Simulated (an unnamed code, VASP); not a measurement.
# EuTiO3: VASP beside the unnamed code, part 2 of 3

One calculation is typed for both programs; each brings its own data sets and cutoff. How far apart do they land?

VASP 6.6.1 and the unnamed code.

So far: Set-up; the unnamed code: relaxation of cell and atoms, r2SCAN with rVV10, DFT+U.

**3. VASP: relaxation of cell and atoms, r2SCAN with rVV10, DFT+U**

Level of this step: r2SCAN with rVV10, DFT+U (Eu f 6 eV, Ti d 4 eV), spin-polarised from a ferromagnetic start; plane waves and PAW (Eu, Ti_sv, O) (VASP).

The same cell, functional, mesh and smearing now go to VASP, with its own data sets and cutoff.

Lines of VASP's logs that name or quote its potential files are left out.

INCAR

```
SYSTEM = EuTiO3
PREC = Accurate
ENCUT = 520
EDIFF = 1E-07
NELM = 150
ISMEAR = 0
SIGMA = 0.03
LREAL = .FALSE.
ALGO = Normal
METAGGA = R2SCAN
LUSE_VDW = .TRUE.
IVDW_NL = 2
BPARAM = 11.95
CPARAM = 0.0093
LASPH = .TRUE.
NBANDS = 37
ISPIN = 2
MAGMOM = 7 1 0 0 0
LDAU = .TRUE.
LDAUTYPE = 2
LDAUL = 3 2 -1
LDAUU = 6 4 0
LDAUJ = 0 0 0
LDAUPRINT = 1
LMAXMIX = 6
AMIX = 0.2
BMIX = 1E-04
AMIX_MAG = 0.8
BMIX_MAG = 1E-04
LORBIT = 11
LWAVE = .FALSE.
LCHARG = .FALSE.
KPAR = 8
IBRION = 2
NSW = 50
ISIF = 3
EDIFFG = -0.002
```

POSCAR

```
EuTiO3
1.0
    3.9050000000      0.0000000000      0.0000000000
    0.0000000000      3.9050000000      0.0000000000
    0.0000000000      0.0000000000      3.9050000000
Eu Ti O
1 1 3
Direct
    0.0000000000      0.0000000000      0.0000000000
    0.5000000000      0.5000000000      0.5000000000
    0.5000000000      0.0000000000      0.5000000000
    0.0000000000      0.5000000000      0.5000000000
    0.5000000000      0.5000000000      0.0000000000
```

KPOINTS

```
Automatic mesh
0
Gamma
6 6 6
0 0 0
```

Potentials, in the order of the species: Eu, Ti_sv and O (PBE family, release 64).

The run is started by

```sh
mpirun -np 8 vasp_std
```

Output:

```text
[banner, memory and clock lines left out]
running    8 mpi-ranks, on    1 nodes
 distrk:  each k-point on    1 cores,    8 groups
 distr:  one band on    1 cores,    1 groups

 POSCAR found type information on POSCAR EuTiO
 POSCAR found :  3 types and       5 ions
|                                                                             |
|           W    W    AA    RRRRR   N    N  II  N    N   GGGG   !!!           |
|           W    W   A  A   R    R  NN   N  II  NN   N  G    G  !!!           |
|           W    W  A    A  R    R  N N  N  II  N N  N  G       !!!           |
|           W WW W  AAAAAA  RRRRR   N  N N  II  N  N N  G  GGG   !            |
|           WW  WW  A    A  R   R   N   NN  II  N   NN  G    G                |
|           W    W  A    A  R    R  N    N  II  N    N   GGGG   !!!           |
|                                                                             |
|     For optimal performance we recommend to set                             |
|       NCORE = 2 up to number-of-cores-per-socket                            |
|     NCORE specifies how many cores store one orbital (NPAR=cpu/NCORE).      |
|     This setting can greatly improve the performance of VASP for DFT.       |
|     The default, NCORE=1 might be grossly inefficient on modern             |
|     multi-core architectures or massively parallel machines. Do your        |
|     Unfortunately you need to use the default for GW and RPA                |
|     calculations (for HF NCORE is supported but not extensively tested      |
|     yet).                                                                   |
|                                                                             |

|                                                                             |
|               ----> ADVICE to this user running VASP <----                  |
|                                                                             |
|     You have switched on vdW-DFT.                                           |
|     This routine was written and supplied by Jiri Klimes. We recommend      |
|     that you carefully read and cite the following publications:            |
|       J. Klimes, D.R. Bowler, A. Michelides                                 |
|          J. Phys.: Cond Matt. 22 022201 (2010)                              |
|       J. Klimes, D.R. Bowler, A. Michelides                                 |
|          Phys. Rev. B. 83, 195131 (2011)                                    |
|     and references therein.                                                 |
|                                                                             |

|                                                                             |
|               ----> ADVICE to this user running VASP <----                  |
|                                                                             |
|     You enforced a specific xc type in the INCAR file but a different       |
|     [... a line on the potential file left out ...]
|     I HOPE YOU KNOW WHAT YOU ARE DOING!                                     |
|                                                                             |

 LDA part: xc-table for (None), standard interpolation
 POSCAR, INCAR and KPOINTS ok, starting setup
 FFT: planning ... GRIDC
 FFT: planning ... GRID_SOFT
 FFT: planning ... GRID
 WAVECAR not read
 entering main loop
       N       E                     dE             d eps       ncg     rms          rms(c)
Total rVV10 correction in eV:      1.0858264    47.8952015
Total rVV10 correction in eV:      1.0858264    47.8952015
Total rVV10 correction in eV:      1.0858264    47.8952015
Total rVV10 correction in eV:      1.0858264    47.8952015
Total rVV10 correction in eV:      1.0858264    47.8952015
Total rVV10 correction in eV:      1.0858264    47.8952015
Total rVV10 correction in eV:      1.0858264    47.8952015
Total rVV10 correction in eV:      1.0858264    47.8952015
DAV:   1     0.453769579306E+03    0.45377E+03   -0.20594E+04  4488   0.503E+03
DAV:   2    -0.235292603157E+02   -0.47730E+03   -0.41374E+03  4399   0.748E+02
DAV:   3    -0.917901498385E+02   -0.68261E+02   -0.66975E+02  4779   0.200E+02
DAV:   4    -0.989847070271E+02   -0.71946E+01   -0.71428E+01  5835   0.470E+01
DAV:   5    -0.996793982986E+02   -0.69469E+00   -0.69346E+00  5180   0.162E+01    0.853E+01
Total rVV10 correction in eV:      1.1159844    47.8952018
Total rVV10 correction in eV:      1.1159844    47.8952018
[...]
Total rVV10 correction in eV:      1.2099906    47.8951993
Total rVV10 correction in eV:      1.2099906    47.8951993
DAV:   1    -0.835676929268E+02   -0.22293E+00   -0.32395E+00  4533   0.189E+01    0.283E+01
Total rVV10 correction in eV:      1.2031732    47.8952002
Total rVV10 correction in eV:      1.2031732    47.8952002
Total rVV10 correction in eV:      1.2031732    47.8952002
Total rVV10 correction in eV:      1.2031732    47.8952002
Total rVV10 correction in eV:      1.2031732    47.8952002
Total rVV10 correction in eV:      1.2031732    47.8952002
Total rVV10 correction in eV:      1.2031732    47.8952002
Total rVV10 correction in eV:      1.2031732    47.8952002
DAV:   2    -0.834065725391E+02    0.16112E+00   -0.52496E-01  4511   0.101E+01    0.890E+00
Total rVV10 correction in eV:      1.1999129    47.8952002
[...]
Total rVV10 correction in eV:      1.1975465    47.8952002
Total rVV10 correction in eV:      1.1975465    47.8952002
DAV:   7    -0.833580927616E+02   -0.70215E-03   -0.75566E-03  5275   0.538E-01    0.541E-01
Total rVV10 correction in eV:      1.1974604    47.8952002
Total rVV10 correction in eV:      1.1974604    47.8952002
Total rVV10 correction in eV:      1.1974604    47.8952002
Total rVV10 correction in eV:      1.1974604    47.8952002
Total rVV10 correction in eV:      1.1974604    47.8952002
Total rVV10 correction in eV:      1.1974604    47.8952002
Total rVV10 correction in eV:      1.1974604    47.8952002
Total rVV10 correction in eV:      1.1974604    47.8952002
DAV:   8    -0.833582883681E+02   -0.19561E-03   -0.57897E-04  5112   0.182E-01    0.122E-01
Total rVV10 correction in eV:      1.1972942    47.8952002
Total rVV10 correction in eV:      1.1972942    47.8952002
Total rVV10 correction in eV:      1.1972942    47.8952002
Total rVV10 correction in eV:      1.1972942    47.8952002
Total rVV10 correction in eV:      1.1972942    47.8952002
Total rVV10 correction in eV:      1.1972942    47.8952002
Total rVV10 correction in eV:      1.1972942    47.8952002
Total rVV10 correction in eV:      1.1972942    47.8952002
DAV:   9    -0.833582977910E+02   -0.94229E-05   -0.85166E-05  4897   0.737E-02    0.106E-01
Total rVV10 correction in eV:      1.1971817    47.8952002
Total rVV10 correction in eV:      1.1971817    47.8952002
Total rVV10 correction in eV:      1.1971817    47.8952002
Total rVV10 correction in eV:      1.1971817    47.8952002
Total rVV10 correction in eV:      1.1971817    47.8952002
Total rVV10 correction in eV:      1.1971817    47.8952002
Total rVV10 correction in eV:      1.1971817    47.8952002
Total rVV10 correction in eV:      1.1971817    47.8952002
DAV:  10    -0.833583262165E+02   -0.28425E-04   -0.37418E-05  4545   0.472E-02    0.215E-02
Total rVV10 correction in eV:      1.1971899    47.8952002
Total rVV10 correction in eV:      1.1971899    47.8952002
Total rVV10 correction in eV:      1.1971899    47.8952002
Total rVV10 correction in eV:      1.1971899    47.8952002
Total rVV10 correction in eV:      1.1971899    47.8952002
Total rVV10 correction in eV:      1.1971899    47.8952002
Total rVV10 correction in eV:      1.1971899    47.8952002
Total rVV10 correction in eV:      1.1971899    47.8952002
DAV:  11    -0.833583277464E+02   -0.15299E-05   -0.85028E-06  5246   0.267E-02    0.211E-02
Total rVV10 correction in eV:      1.1971850    47.8952002
Total rVV10 correction in eV:      1.1971850    47.8952002
Total rVV10 correction in eV:      1.1971850    47.8952002
Total rVV10 correction in eV:      1.1971850    47.8952002
Total rVV10 correction in eV:      1.1971850    47.8952002
Total rVV10 correction in eV:      1.1971850    47.8952002
Total rVV10 correction in eV:      1.1971850    47.8952002
Total rVV10 correction in eV:      1.1971850    47.8952002
DAV:  12    -0.833583305443E+02   -0.27979E-05   -0.18852E-06  4897   0.131E-02    0.132E-02
Total rVV10 correction in eV:      1.1971911    47.8952002
Total rVV10 correction in eV:      1.1971911    47.8952002
Total rVV10 correction in eV:      1.1971911    47.8952002
Total rVV10 correction in eV:      1.1971911    47.8952002
Total rVV10 correction in eV:      1.1971911    47.8952002
Total rVV10 correction in eV:      1.1971911    47.8952002
Total rVV10 correction in eV:      1.1971911    47.8952002
Total rVV10 correction in eV:      1.1971911    47.8952002
DAV:  13    -0.833583317998E+02   -0.12555E-05   -0.11442E-06  4433   0.670E-03    0.810E-03
Total rVV10 correction in eV:      1.1971914    47.8952002
Total rVV10 correction in eV:      1.1971914    47.8952002
Total rVV10 correction in eV:      1.1971914    47.8952002
Total rVV10 correction in eV:      1.1971914    47.8952002
Total rVV10 correction in eV:      1.1971914    47.8952002
Total rVV10 correction in eV:      1.1971914    47.8952002
Total rVV10 correction in eV:      1.1971914    47.8952002
Total rVV10 correction in eV:      1.1971914    47.8952002
DAV:  14    -0.833583331534E+02   -0.13536E-05   -0.13067E-06  4769   0.525E-03    0.393E-03
Total rVV10 correction in eV:      1.1971900    47.8952002
Total rVV10 correction in eV:      1.1971900    47.8952002
Total rVV10 correction in eV:      1.1971900    47.8952002
Total rVV10 correction in eV:      1.1971900    47.8952002
Total rVV10 correction in eV:      1.1971900    47.8952002
Total rVV10 correction in eV:      1.1971900    47.8952002
Total rVV10 correction in eV:      1.1971900    47.8952002
Total rVV10 correction in eV:      1.1971900    47.8952002
DAV:  15    -0.833583334435E+02   -0.29016E-06   -0.11861E-07  2666   0.324E-03    0.279E-03
Total rVV10 correction in eV:      1.1971899    47.8952002
Total rVV10 correction in eV:      1.1971899    47.8952002
Total rVV10 correction in eV:      1.1971899    47.8952002
Total rVV10 correction in eV:      1.1971899    47.8952002
Total rVV10 correction in eV:      1.1971899    47.8952002
Total rVV10 correction in eV:      1.1971899    47.8952002
Total rVV10 correction in eV:      1.1971899    47.8952002
Total rVV10 correction in eV:      1.1971899    47.8952002
DAV:  16    -0.833583334287E+02    0.14867E-07   -0.18002E-08  1924   0.195E-03
Total rVV10 correction in eV:      1.1971912    47.8952002
Total rVV10 correction in eV:      1.1971912    47.8952002
Total rVV10 correction in eV:      1.1971912    47.8952002
Total rVV10 correction in eV:      1.1971912    47.8952002
Total rVV10 correction in eV:      1.1971912    47.8952002
Total rVV10 correction in eV:      1.1971912    47.8952002
Total rVV10 correction in eV:      1.1971912    47.8952002
Total rVV10 correction in eV:      1.1971912    47.8952002
Total rVV10 correction in eV:      1.1971904    47.8952002
Total rVV10 correction in eV:      1.1971904    47.8952002
Total rVV10 correction in eV:      1.1971904    47.8952002
Total rVV10 correction in eV:      1.1971904    47.8952002
Total rVV10 correction in eV:      1.1971904    47.8952002
Total rVV10 correction in eV:      1.1971904    47.8952002
Total rVV10 correction in eV:      1.1971904    47.8952002
Total rVV10 correction in eV:      1.1971904    47.8952002
   3 F= -.83358333E+02 E0= -.83358333E+02  d E =-.105499E-01  mag=     7.0000
 curvature:  -0.24 expect dE=-0.238E-07 dE for cont linesearch -0.238E-07
 trial: gam= 0.00000 g(F)=  0.417E-64 g(S)=  0.100E-06 ort =-0.678E-04 (trialstep = 0.893E+00)
 search vector abs. value=  0.100E-06
 reached required accuracy - stopping structural energy minimisation
```

(Part 2 of 3 ends here.)

[Lines on the potential files, build, host, timing and source positions are cut from VASP's logs without a mark.]

[Logs are printed without paths, hosts, clocks, repeated set-up lines and the standing remarks that a program may print on its own settings, such as how far it seeks lower states.]

[Hosts, paths, dates, database ids (printed as entryN), source tags and the programs' standing remarks are cut or masked in the printed files.]
